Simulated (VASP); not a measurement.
# KRb2RhF6 (Fm-3m) in VASP: a series of runs, part 2 of 2

VASP 6.6.1. The steps go on from the part before.

## 3. Single point, r2SCAN

This run uses another cell than the first one, of 18.00 Å³/atom.

Input file POSCAR:

```
KRb2RhF6
1.0
    0.0000000000      4.4816785800      4.4816785800
    4.4816785800      0.0000000000      4.4816785800
    4.4816785800      4.4816785800      0.0000000000
K Rb Rh F
1 2 1 6
Direct
    0.5000000000      0.5000000000      0.5000000000
    0.2500000000      0.2500000000      0.2500000000
    0.7500000000      0.7500000000      0.7500000000
    0.0000000000      0.0000000000      0.0000000000
    0.7785606885      0.2214393115      0.2214393115
    0.2214393115      0.7785606885      0.2214393115
    0.2214393115      0.7785606885      0.7785606885
    0.7785606885      0.2214393115      0.7785606885
    0.2214393115      0.2214393115      0.7785606885
    0.7785606885      0.7785606885      0.2214393115
```

Input file INCAR.step1:

```
SYSTEM = KRb2RhF6
PREC = Accurate
ENCUT = 660
ISMEAR = -1
SIGMA = 0.02
LREAL = .False.
LASPH = .True.
NELM = 120
NBANDS = 53
GGA = PE
ALGO = Normal
EDIFF = 1E-5
LWAVE = .True.
LCHARG = .False.
GGA_COMPAT = .False.
```

Input file INCAR.step2:

```
SYSTEM = KRb2RhF6
PREC = Accurate
ENCUT = 660
EDIFF = 1E-6
ISMEAR = -1
SIGMA = 0.02
LREAL = .False.
LASPH = .True.
NELM = 120
ALGO = Normal
ISIF = 2
LWAVE = .False.
LCHARG = .False.
METAGGA = R2SCAN
LMIXTAU = .True.
NBANDS = 53
ISTART = 1
GGA_COMPAT = .False.
```

Input file KPOINTS:

```
regular mesh
0
Gamma
  6 6 6
  0 0 0
```

Potentials or basis: VASP PAW PBE potentials, release 64 (K_sv, Rb_sv, Rh_pv, F).

Run with:

```bash
$ cat potpaw_PBE.64/K_sv/POTCAR potpaw_PBE.64/Rb_sv/POTCAR potpaw_PBE.64/Rh_pv/POTCAR potpaw_PBE.64/F/POTCAR > POTCAR
$ cp INCAR.step1 INCAR
$ mpirun -np 1 vasp_std > vasp.out
$ cp INCAR.step2 INCAR
$ mpirun -np 1 vasp_std > vasp.out
```

OUTCAR:

```text
SYSTEM = KRb2RhF6
   PREC = Accurate
   ENCUT = 660
   EDIFF = 1E-6
   ISMEAR = -1
   LREAL = .False.
   LASPH = .True.
   NELM = 120
   ISIF = 2
   METAGGA = R2SCAN
   ISTART = 1

 ion  position               nearest neighbor table
   1  0.500  0.500  0.500-   5 2.50   6 2.50   7 2.50   8 2.50   9 2.50  10 2.50   2 3.88   2 3.88
                             2 3.88   3 3.88   3 3.88   3 3.88   3 3.88   2 3.88
   2  0.250  0.250  0.250-   5 3.18   8 3.18  10 3.18   6 3.18   7 3.18  10 3.18   7 3.18   8 3.18
                             9 3.18   5 3.18   6 3.18   9 3.18   4 3.88   4 3.88   4 3.88   1 3.88
   3  0.750  0.750  0.750-   7 3.18   8 3.18  10 3.18   5 3.18   6 3.18  10 3.18   5 3.18   8 3.18
                             9 3.18   6 3.18   7 3.18   9 3.18   1 3.88   1 3.88   4 3.88   1 3.88
   4  0.000  0.000  0.000-   5 1.98   6 1.98   7 1.98   8 1.98   9 1.98  10 1.98   3 3.88   3 3.88
                             3 3.88   2 3.88   2 3.88   2 3.88   3 3.88   2 3.88
   5  0.779  0.221  0.221-   4 1.98   1 2.50   3 3.18   2 3.18   3 3.18   2 3.18
   6  0.221  0.779  0.221-   4 1.98   1 2.50   3 3.18   2 3.18   3 3.18   2 3.18
   7  0.221  0.779  0.779-   4 1.98   1 2.50   3 3.18   3 3.18   2 3.18   2 3.18
   8  0.779  0.221  0.779-   4 1.98   1 2.50   3 3.18   3 3.18   2 3.18   2 3.18
   9  0.221  0.221  0.779-   4 1.98   1 2.50   3 3.18   2 3.18   3 3.18   2 3.18
  10  0.779  0.779  0.221-   4 1.98   1 2.50   3 3.18   3 3.18   2 3.18   2 3.18

  LATTYP: Found a face centered cubic cell.
 ALAT       =     8.9633571600

  Lattice vectors:

 A1 = (   0.0000000000,   4.4816785800,   4.4816785800)
 A2 = (   4.4816785800,   0.0000000000,   4.4816785800)
 A3 = (   4.4816785800,   4.4816785800,   0.0000000000)

Analysis of symmetry for initial positions (statically):
=====================================================================
 Subroutine PRICEL returns:
 Original cell was already a primitive cell.

 Routine SETGRP: Setting up the symmetry group for a
 face centered cubic supercell.

 Subroutine GETGRP returns: Found 48 space group operations
 (whereof 48 operations were pure point group operations)
 out of a pool of 48 trial point group operations.

The static configuration has the point symmetry O_h .
[... 150 lines left out ...]
   LRPA    =     F    only Hartree local field effects (RPA)
 non-spin polarized calculation
  energy-cutoff  :      660.00
  volume of cell :      180.03
 maximum number of plane-waves:      6967
 NGX is ok and might be reduce to    54
   NGX = 27   NGY = 27   NGZ = 27

 number of electron      84.0000005 magnetization

 Free energy of the ion-electron system (eV)
  ---------------------------------------------------
  ext. energy  EPLUGINS =         0.00000000
  ---------------------------------------------------
  free energy    TOTEN  =      -102.82692936 eV

  energy without entropy =     -102.82692936  energy(sigma->0) =     -102.82692936

 E-fermi :   0.5239     XC(G=0):  -9.2809

 val. band max:        0.0627874832   @ k =   0.5000   0.5000   0.0000
 cond. band min:       2.8212342533   @ k =   0.5000   0.5000   0.0000
 fundamental gap:      2.7584467701
 Fermi energy:         0.5239129640

 k-point     1 :       0.0000    0.0000    0.0000
  band No.  band energies     occupation
      1     -47.4370      2.00000
      2     -47.4370      2.00000
      3     -47.4370      2.00000
      4     -29.1892      2.00000
      5     -26.3696      2.00000
      6     -26.3339      2.00000
[... 885 lines left out ...]
     52       8.9074      0.00000
     53       9.2776      0.00000

------------------------ aborting loop because EDIFF is reached ----------------------------------------

  FORCE on cell =-STRESS in cart. coord.  units (eV):
  Direction    XX          YY          ZZ          XY          YZ          ZX
  --------------------------------------------------------------------------------------
  -------------------------------------------------------------------------------------
  Total       -0.8842672     -0.8842672     -0.8842672      0.0000000      0.0000000      0.0000000
  in kB       -7.8694067     -7.8694067     -7.8694067      0.0000000      0.0000000      0.0000000
  external PRESSURE =      -7.8694067 kB  Pullay stress =       0.0000000 kB

 VOLUME and BASIS-vectors are now :
 -----------------------------------------------------------------------------
  energy-cutoff  :      660.00
  volume of cell :      180.03
      direct lattice vectors                 reciprocal lattice vectors
     0.000000000  4.481678580  4.481678580    -0.111565341  0.111565341  0.111565341
     4.481678580  0.000000000  4.481678580     0.111565341 -0.111565341  0.111565341
     4.481678580  4.481678580  0.000000000     0.111565341  0.111565341 -0.111565341

 POSITION                                       TOTAL-FORCE (eV/Angst)
 -----------------------------------------------------------------------------------
      4.48168      4.48168      4.48168         0.000000      0.000000      0.000000
      2.24084      2.24084      2.24084         0.000000      0.000000      0.000000
      6.72252      6.72252      6.72252         0.000000      0.000000     -0.000000
      0.00000      0.00000      0.00000         0.000000      0.000000     -0.000000
      1.98484      4.48168      4.48168         0.069044      0.000000      0.000000
      4.48168      1.98484      4.48168         0.000000      0.069044      0.000000
      6.97852      4.48168      4.48168        -0.069044      0.000000      0.000000
      4.48168      6.97852      4.48168         0.000000     -0.069044      0.000000
      4.48168      4.48168      1.98484         0.000000      0.000000      0.069044
      4.48168      4.48168      6.97852         0.000000      0.000000     -0.069044
 -----------------------------------------------------------------------------------
    total drift:                               -0.000000     -0.000000      0.000000

  FREE ENERGIE OF THE ION-ELECTRON SYSTEM (eV)
  ---------------------------------------------------
  free  energy   TOTEN  =      -102.8269293647 eV

  energy  without entropy=     -102.8269293647  energy(sigma->0) =     -102.82692936
```

It took 8.5 min on 1 thread of AMD EPYC 9R45 (Zen 5), shared host; peak memory 0.52 GiB.

What came out:

```
Free energy            : -102.8269 eV
Pressure               : -0.8 GPa
Largest force          : 0.069 eV/Å
Band gap on the k mesh : 2.76 eV
```

Forces on the atoms (eV/Å):
```
K    0.000  0.000  0.000
Rb   0.000  0.000  0.000
Rb   0.000  0.000  0.000
Rh   0.000  0.000  0.000
F    0.069  0.000  0.000
F    0.000  0.069  0.000
F   -0.069  0.000  0.000
F    0.000 -0.069  0.000
F    0.000  0.000  0.069
F    0.000  0.000 -0.069
```

Levels at points of the mesh, in eV from the valence-band top:
| k point | band 38 | band 39 | band 40 | band 41 | band 42 | band 43 | band 44 | band 45 | band 46 | band 47 |
| --- | --- | --- | --- | --- | --- | --- | --- | --- | --- | --- |
| (0.00, 0.00, 0.00) | -3.04 | -3.04 | -0.11 | -0.11 | -0.11 | 2.89 | 2.89 | 4.48 | 7.02 | 7.02 |
| (0.50, 0.00, 0.00) | -3.16 | -3.13 | -0.08 | -0.05 | -0.05 | 3.01 | 3.01 | 6.51 | 6.52 | 8.13 |
| (0.50, 0.50, 0.00) | -3.29 | -3.05 | -0.16 | 0.00 | 0.00 | 2.76 | 2.91 | 6.50 | 7.37 | 7.58 |

Caveat: the PAW data sets were made with another functional, which shifts forces and pressure a little.
